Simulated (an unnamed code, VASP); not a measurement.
## BaO: VASP beside the unnamed code

Aim: how closely do two programs agree when they are given the same cell, functional and k mesh? The cell comes out of the VASP series on this material, whose earlier steps may have relaxed, scaled or displaced it; both programs get it as it stands.

Program: the unnamed code. Level of theory: plane waves, with VASP 6.6.1 beside it; relaxation of cell and atoms at LDA and band structure at HSE06. Results are calculated unless marked as measured.

## (1) The structure

The structure is cubic, space group Fm-3m (No. 225). Conventional cell: a = 5.480 Å, b = 5.480 Å, c = 5.480 Å, α = 90.00°, β = 90.00°, γ = 90.00°. Nearest to Ba lie 6 O at 2.74 Å. Nearest to O lie 6 Ba at 2.74 Å. Farther neighbours and most contacts between anions are not listed.

## (2) the unnamed code: relaxation of cell and atoms, LDA

The unnamed code runs on its default PAW (the set named soft_2) files.

The relaxed volume is the usual yardstick between codes: its relative difference is about their pressure difference at one cell divided by the bulk modulus.

input.yaml

```yaml
crystal:
  lattice:
    - [0.0, 2.7401539129, 2.7401539129]
    - [2.7401539129, 0.0, 2.7401539129]
    - [2.7401539129, 2.7401539129, 0.0]
  atoms:
    - { symbol: Ba, position: [0.0, 0.0, 0.0] }
    - { symbol: O, position: [0.5, 0.5, 0.5] }
hamiltonian:
  xc: lda
  pseudopotentials: { kind: paw }
kpoints:
  mp_grid: { grid: [6, 6, 6] }
scf:
  occupations: { method: gaussian, width: 0.03 }
relax:
  f_tol: 0.01
  max_steps: 60
  cell: { stress_tol: 0.05 }
output:
  forces: true
  stress: true
```

Run with:

```
$ dft run input.yaml --threads 4 --pin off --max-ram 9216MiB --backend cpu --events-out ev --progress --plain --runs-dir out
```

Numbers of over 12 decimals in the logs are rounded to 6 here.

The program printed:

```text
Engine: dft, aarch64-unknown-linux-gnu
Pseudopotentials: kind: paw
Pseudopotential: Ba, paw, valence charge 10, recommended cutoff 420 eV (normal), Ba.paw
Pseudopotential: O, paw, valence charge 6, recommended cutoff 420 eV (normal), O.paw
Functional definition: SPW92
  exchange = slater_x
  correlation = pw_c
Crystal: 2 atoms, lattice volume = 41.149 Å³
Basis set: ecut = 420 eV, 821 PW (Γ)
Bands: 12, of which v1, the nominal top of the filled ones, is band 8 counted from 1 (7 counted from 0)
Symmetry: 48 space group operations
Space group: Fm-3m (ITA 225), of the structure as read, at distance tolerance 3.5e-5 Å
k-points: 16 of 216
Non-local potential: Ba, projectors of the file, l = 0: 3, l = 1: 2, l = 2: 2, l = 3: 2
Non-local potential: O, projectors of the file, l = 0: 2, l = 1: 2, l = 2: 1
PAW form: soft (Blöchl's): semilocal exchange-correlation on the pseudo side does not see the compensation charge
PAW frozen core: Ba, regenerated for the run's functional, and the local potential with it (the file was generated under x = pbe(κ = 0.804, μ = 0.219515), c = pbe(β = 0.066725))
PAW frozen core: O, regenerated for the run's functional, and the local potential with it (the file was generated under x = pbe(κ = 0.804, μ = 0.219515), c = pbe(β = 0.066725))
PAW one-centre angular grid: Ba, 194 points (default); XC on 64 Gauss nodes
PAW one-centre angular grid: O, 110 points (default); XC on 64 Gauss nodes
Initial density: superposition of atomic densities (neutral atoms: chi_scale 0, normalization atom), corrected by the library's trained network
Initial wavefunctions: pseudopotential atomic-orbital guess
Functional: x = slater, c = lda
SCF iter   1: F=—  HF=-6337.615795 eV  |F-HF|=—  |Δ(HF+E_count)|=         —  Δρ=1.45e-2  dr2=9.48e-2  ethr=1.77e-3  ⟨swp⟩=8.6  Hψ=1588  notcnv=0
preconditioner: auto → none  [insulator: Δε(μ)=1.536 eV  Ē_g=13.128 eV  σ=0.030 eV  W_gap=1.00  n_scr=14 (ndim 8)  ℏωp=21.7 eV  f_vac=0.000  D(μ)=0.00/eV (n_scr^D=0)  ε∞_Penn≈3.7]
SCF iter   2: F=—  HF=-6337.595427 eV  |F-HF|=—  |Δ(HF+E_count)|=   2.04e-2  Δρ=2.98e-3  dr2=4.17e-3  ethr=5.92e-4  ⟨swp⟩=2.5  Hψ=414  notcnv=0
SCF iter   3: F=—  HF=-6337.594670 eV  |F-HF|=—  |Δ(HF+E_count)|=   7.58e-4  Δρ=8.07e-4  dr2=1.04e-4  ethr=2.61e-5  ⟨swp⟩=2.0  Hψ=269  notcnv=0
SCF iter   4: F=—  HF=-6337.594641 eV  |F-HF|=—  |Δ(HF+E_count)|=   2.90e-5  Δρ=1.80e-4  dr2=1.19e-5  ethr=6.49e-7  ⟨swp⟩=2.0  Hψ=245  notcnv=0
SCF iter   5: F=—  HF=-6337.594637 eV  |F-HF|=—  |Δ(HF+E_count)|=   4.03e-6  Δρ=1.00e-5  dr2=2.61e-8  ethr=7.41e-8  ⟨swp⟩=2.0  Hψ=244  notcnv=0
SCF iter   6: F=-6337.594637 eV  HF=-6337.594637 eV  |F-HF|=1.29e-8  |Δ(HF+E_count)|=   9.89e-9  Δρ=5.97e-6  dr2=1.44e-8  ethr=1.63e-10  ⟨swp⟩=2.5  Hψ=729  notcnv=0
SCF 1 converged in 6 iterations: F = -6337.594637 eV  dr2 = 1.44e-8
  greatest PAW one-centre occupation: 0.956 electrons in one spin orbital (limit 2), on the Ba atom at site 0 (counted from 0), in its partial waves of l = 0
relax step   1: F+E_penalty+E_count = -6337.59463654 eV  Δ(F+E_penalty+E_count) = +0.000e0 eV  max|allowed force component| = 5.496e-29 eV/Å  Δτ_max = 0.0000 Å  P = -2.068 GPa  Ω = 41.149 Å³  (6 SCF iters, dr2 threshold 1.00e-7 eV, accepted)
[...]
relax step   2: F+E_penalty+E_count = -6337.57712896 eV  Δ(F+E_penalty+E_count) = +1.751e-2 eV  max|allowed force component| = 5.555e-30 eV/Å  Δτ_max = 0.0000 Å  P = +5.229 GPa  Ω = 38.100 Å³  energy of the carried Pulay correction = +8.002e-3 eV  (6 SCF iters, dr2 threshold 2.00e-7 eV, rejected (line search))
[...]
relax step   3: F+E_penalty+E_count = -6337.60346427 eV  Δ(F+E_penalty+E_count) = -8.828e-3 eV  max|allowed force component| = 8.710e-30 eV/Å  Δτ_max = 0.0000 Å  P = -0.177 GPa  Ω = 40.236 Å³  energy of the carried Pulay correction = +2.331e-3 eV  (6 SCF iters, accepted)
[...]
relax step   4: F+E_penalty+E_count = -6337.60372501 eV  Δ(F+E_penalty+E_count) = -2.607e-4 eV  max|allowed force component| = 8.086e-30 eV/Å  Δτ_max = 0.0000 Å  P = +0.007 GPa  Ω = 40.153 Å³  energy of the carried Pulay correction = +2.548e-3 eV  (6 SCF iters, dr2 threshold 7.87e-8 eV, accepted)
[...]
relax step   5: F+E_penalty+E_count = -6337.60152736 eV  Δ(F+E_penalty+E_count) = +2.198e-3 eV  max|allowed force component| = 9.729e-30 eV/Å  Δτ_max = 0.0000 Å  P = -0.087 GPa  Ω = 40.153 Å³  stress off target by 8.71e-2 GPa  SCF on the basis re-selected at this cell (its energy is not comparable with the rows above)  (6 SCF iters)
[...]
relax step   6: F+E_penalty+E_count = -6337.60163640 eV  Δ(F+E_penalty+E_count) = -1.090e-4 eV  max|allowed force component| = 9.466e-30 eV/Å  Δτ_max = 0.0000 Å  P = -0.003 GPa  Ω = 40.114 Å³  energy of the carried Pulay correction = +9.824e-5 eV  (7 SCF iters, dr2 threshold 1.90e-8 eV, accepted)
[...]
relax step   7: F+E_penalty+E_count = -6337.60163640 eV  Δ(F+E_penalty+E_count) = +7.276e-12 eV  max|allowed force component| = 5.654e-30 eV/Å  Δτ_max = 0.0000 Å  P = -0.005 GPa  Ω = 40.114 Å³  stress off target by 4.92e-3 GPa  SCF on the basis re-selected at this cell (its energy is not comparable with the rows above)  (8 SCF iters)
basis re-selected at this cell: Δ(F+E_penalty+E_count) = +7.276e-12 eV, ΔP = -0.002 GPa vs the last step (what re-selecting the basis moved, of the pressure what is left beyond the Pulay correction that the steps carried, after the strain that the cell walked since its last selection, with what the two solves' SCF thresholds leave and, on support functions, any second-order correction that the steps lacked; it is no  [...]
SCF converged after 8 iterations
Free energy (F): -6337.601636 eV
Harris-Foulkes:  -6337.601636 eV  (|F-HF|=1.36e-11)
Internal energy: -6337.601636 eV  (E = F + TS)
E sigma→0 (E₀):  -6337.601636 eV
Fermi energy:    9.857580 eV
--- Per-component energies (eV) ---
  E_band       = -8.008273
  E_kinetic    = 345.207330
  E_local      = -539.234607  (includes V_loc(G=0)·N_el)
  E_nonlocal   = 110.215163
  E_hartree    = 191.387956
  E_xc         = -241.652182
  E_vxc        = -232.006618  (∫ρ·V_xc dr)
  E_paw        = -5204.479115  (= ΣΔE_a)
  E_vpaw       = -74.967967  (= ΣTr[D̂ρ^β])
  E_aug_tail   = 0.002454  (compensation charges beyond the density's cutoff)
  E_ewald      = -999.428073
  E_core_change = 0.379437  (= ΣΔE_core)
  E_smearing   = -0.000000  (= −TS)
  E_closure    = 0.000000  (closes the sum)
  Σ components = -6337.601636   (vs F -6337.601636, Δ=0.00e0)
--- Forces (eV/Å), atoms counted from 1 ---
  atom   1  Ba     0.00000000    -0.00000000     0.00000000
  atom   2  O      0.00000000    -0.00000000    -0.00000000
  max |Σ_I F_I| component: 1.34e-29 eV/Å
--- Stress (GPa, compression-positive) ---
       -0.004918      -0.000000      -0.000000
       -0.000000      -0.004918      -0.000000
       -0.000000      -0.000000      -0.004918
  P = ⅓ Tr σ = -0.0049 GPa (-0.049 kbar)
--- Relaxed structure (5 steps of the walk, 4 accepted, 2 SCFs on fresh bases) ---
  F+E_penalty+E_count = -6337.60163640 eV   max|allowed force component| = 5.654e-30 eV/Å   (the final SCF, on the basis selected at the relaxed cell)
  cell:  # Å, volume = 40.1143 Å³
    - [0, 2.717000, 2.717000]
    - [2.717000, 0, 2.717000]
    - [2.717000, 2.717000, 0]
  atoms:
    - { symbol: Ba, position: [0, 0, 0] }
    - { symbol: O, position: [0.5, 0.5, 0.5] }
```

It took 3.1 s on 4 threads of Arm Neoverse N1, shared host; peak memory 0.29 GiB.

## (3) VASP: relaxation of cell and atoms, LDA

The same cell, functional (in two slightly different forms), mesh and smearing now go to VASP, with its own data sets and cutoff.

Lines of VASP's logs that name or quote its potential files are left out.

INCAR

```
SYSTEM = BaO
PREC = Accurate
ENCUT = 520
EDIFF = 1E-06
NELM = 100
ISMEAR = 0
SIGMA = 0.03
LREAL = .FALSE.
ALGO = Normal
GGA = CA
NBANDS = 14
LORBIT = 11
LWAVE = .FALSE.
LCHARG = .FALSE.
KPAR = 4
IBRION = 2
NSW = 50
ISIF = 3
EDIFFG = -0.006
```

POSCAR

```
BaO
1.0
    0.0000000000      2.7401539129      2.7401539129
    2.7401539129      0.0000000000      2.7401539129
    2.7401539129      2.7401539129      0.0000000000
Ba O
1 1
Direct
    0.0000000000      0.0000000000      0.0000000000
    0.5000000000      0.5000000000      0.5000000000
```

KPOINTS

```
Automatic mesh
0
Gamma
6 6 6
0 0 0
```

PAW data sets: Ba_sv and O (LDA family, release 64).

Run with:

```
$ mpirun -np 4 vasp_std
```

The program printed:

```text
[banner, memory and clock lines left out]
running    4 mpi-ranks, on    1 nodes
 distrk:  each k-point on    1 cores,    4 groups
 distr:  one band on    1 cores,    1 groups

 POSCAR found type information on POSCAR BaO
 POSCAR found :  2 types and       2 ions
 LDA part: xc-table for (Slater(with rela. corr.)+CA(PZ))
 , standard interpolation
 POSCAR, INCAR and KPOINTS ok, starting setup
 FFT: planning ... GRIDC
 FFT: planning ... GRID_SOFT
 FFT: planning ... GRID
 WAVECAR not read
 entering main loop
       N       E                     dE             d eps       ncg     rms          rms(c)
DAV:   1     0.744118072412E+02    0.74412E+02   -0.80263E+03   448   0.107E+03
DAV:   2    -0.120604390594E+02   -0.86472E+02   -0.77255E+02   638   0.205E+02
DAV:   3    -0.156485274442E+02   -0.35881E+01   -0.35676E+01   544   0.413E+01
DAV:   4    -0.156931061478E+02   -0.44579E-01   -0.44566E-01   554   0.486E+00
DAV:   5    -0.156946680562E+02   -0.15619E-02   -0.15561E-02   548   0.624E-01    0.954E+00
DAV:   6    -0.134388815870E+02    0.22558E+01   -0.90914E+00   454   0.235E+01    0.654E+00
DAV:   7    -0.131728966171E+02    0.26598E+00   -0.77260E-01   528   0.689E+00    0.230E+00
DAV:   8    -0.131115345163E+02    0.61362E-01   -0.10715E-01   502   0.311E+00    0.606E-01
DAV:   9    -0.131105444866E+02    0.99003E-03   -0.92056E-03   550   0.803E-01    0.196E-01
DAV:  10    -0.131106394220E+02   -0.94935E-04   -0.12512E-03   466   0.308E-01    0.640E-02
DAV:  11    -0.131105914020E+02    0.48020E-04   -0.18447E-04   484   0.136E-01    0.306E-02
DAV:  12    -0.131105848851E+02    0.65169E-05   -0.92276E-06   516   0.292E-02    0.149E-03
DAV:  13    -0.131105848933E+02   -0.81582E-08   -0.39873E-07   284   0.524E-03
   1 F= -.13110585E+02 E0= -.13110585E+02  d E =-.131106E+02
 curvature:   0.00 expect dE= 0.000E+00 dE for cont linesearch  0.000E+00
 trial: gam= 0.00000 g(F)=  0.802E-60 g(S)=  0.320E-07 ort = 0.000E+00 (trialstep = 0.100E+01)
 search vector abs. value=  0.321E-07
 reached required accuracy - stopping structural energy minimisation
```

Parts of OUTCAR (step 3):

```text
ion  position               nearest neighbor table
   1  0.000  0.000  0.000-   2 2.74   2 2.74   2 2.74   2 2.74   2 2.74   2 2.74
   2  0.500  0.500  0.500-   1 2.74   1 2.74   1 2.74   1 2.74   1 2.74   1 2.74

  LATTYP: Found a face centered cubic cell.
 ALAT       =     5.4803078258

 Subroutine GETGRP returns: Found 48 space group operations
 (whereof 48 operations were pure point group operations)

The static configuration has the point symmetry O_h .

 Found     16 irreducible k-points:

   k-points           NKPTS =     16   k-points in BZ     NKDIM =     16   number of bands    NBANDS=     14

   dimension x,y,z NGX =    30 NGY =   30 NGZ =   30
   dimension x,y,z NGXF=    60 NGYF=   60 NGZF=   60

   ENCUT  =  520.0 eV  38.22 Ry    6.18 a.u.   7.21  7.21  7.21*2*pi/ulx,y,z

   NELECT =      16.0000    total number of electrons

 k-points in reciprocal lattice and weights: Automatic mesh
   0.00000000  0.00000000  0.00000000       0.005
   0.16666667  0.00000000  0.00000000       0.037
   0.33333333  0.00000000  0.00000000       0.037
   0.50000000  0.00000000  0.00000000       0.019
   0.16666667  0.16666667  0.00000000       0.028
   0.33333333  0.16666667  0.00000000       0.111
   0.50000000  0.16666667  0.00000000       0.111
  -0.33333333  0.16666667  0.00000000       0.111
  -0.16666667  0.16666667  0.00000000       0.056
[...]
-0.33333333  0.33333333  0.16666667       0.111
  -0.33333333  0.50000000  0.16666667       0.056

 average (electrostatic) potential at core
       1 -34.9487       2 -71.8633

 E-fermi :   1.9470

 k-point     1 :       0.0000    0.0000    0.0000
  band No.  band energies     occupation
    ...
      4      -8.4403      2.00000
      5      -8.4403      2.00000
      6       1.3187      2.00000
      7       1.3187      2.00000
      8       1.3187      2.00000
      9       5.2259      0.00000
     10       6.3437      0.00000
     11       6.3437      0.00000
     12       6.3437      0.00000
     13       8.7407      0.00000
    ...

 k-point     2 :       0.1667    0.0000    0.0000
  band No.  band energies     occupation
    ...
      4      -8.4744      2.00000
      5      -8.4744      2.00000
      6       0.7402      2.00000
      7       0.9595      2.00000
      8       0.9595      2.00000
      9       6.0541      0.00000
     10       6.4546      0.00000
     11       6.8769      0.00000
     12       6.8769      0.00000
     13       9.4669      0.00000
    ...

 k-point     3 :       0.3333    0.0000    0.0000
  band No.  band energies     occupation
    ...
      4      -8.5399      2.00000
      5      -8.5399      2.00000
      6      -0.0988      2.00000
      7       0.3590      2.00000
      8       0.3590      2.00000
      9       6.2849      0.00000
     10       8.1699      0.00000
     11       8.1699      0.00000
     12       8.6696      0.00000
     13      11.0815      0.00000
    ...

  Total        0.0006645      0.0006645      0.0006645      0.0000000     -0.0000000      0.0000000
  in kB        0.0258723      0.0258723      0.0258723      0.0000000     -0.0000000      0.0000000
  external PRESSURE =       0.0258723 kB  Pullay stress =       0.0000000 kB

  energy-cutoff  :      520.00
  volume of cell :       41.15
      direct lattice vectors                 reciprocal lattice vectors
     0.000000000  2.740153913  2.740153913    -0.182471502  0.182471502  0.182471502
     2.740153913  0.000000000  2.740153913     0.182471502 -0.182471502  0.182471502
     2.740153913  2.740153913  0.000000000     0.182471502  0.182471502 -0.182471502

 POSITION                                       TOTAL-FORCE (eV/Angst)
 -----------------------------------------------------------------------------------
      0.00000      0.00000      0.00000        -0.000000     -0.000000     -0.000000
      2.74015      2.74015      2.74015         0.000000      0.000000      0.000000
 -----------------------------------------------------------------------------------
    total drift:                                0.000000      0.000000      0.000000

  FREE ENERGIE OF THE ION-ELECTRON SYSTEM (eV)
  ---------------------------------------------------
  free  energy   TOTEN  =       -13.1105848933 eV

  energy  without entropy=      -13.1105848933  energy(sigma->0) =      -13.11058489

 reached required accuracy - stopping structural energy minimisation

 total charge
# of ion       s       p       d       tot
------------------------------------------
    1        2.018   5.615   0.362   7.995
    2        1.549   3.369   0.000   4.918
--------------------------------------------------
tot          3.567   8.984   0.362  12.913

[... 3 further parts left out ...]
```

Harder data sets than Ba_sv exist (the GW ones), and pressures, volumes and forces can shift noticeably with them.

## (4) Comparison

Known differences besides the PAW data sets themselves: the two LDA forms differ slightly; both relaxations stop at a tolerance, which leaves soft axes loose, and VASP keeps its plane-wave basis; the cutoff is 420 eV in the unnamed code and 520 eV in VASP; the unnamed code makes its cores anew for this functional, VASP keeps those of its LDA data sets; the unnamed code adds a Pulay correction to the stress that steers its cell, VASP none. Total energies have different zeros and are not compared.

The two programs side by side:

```tsv
quantity	unnamed code	VASP	difference
volume (Å³)	40.11	41.15	-2.51 %
edge a after relaxation, in the typed setting (Å)	3.842	3.875	-0.85 %
```

The walks stopped with 0.00 GPa left in the unnamed code and 0.00 GPa in VASP; each walk ends within a tolerance, so the volume difference is uncertain by about these residues over the bulk modulus, most in soft cells.

A further unnamed-code single point at VASP's end cell gives -2.07 GPa where VASP has 0.00 GPa.

(Part 1 of 2 ends here.)

[Lines on the potential files, build, host, timing and source positions are cut from VASP's logs without a mark.]

[Logs are printed without paths, hosts, clocks, repeated set-up lines and the standing remarks that a program may print on its own settings, such as how far it seeks lower states.]

[Hosts, paths, dates, database ids (printed as entryN), source tags and the programs' standing remarks are cut or masked in the printed files.]
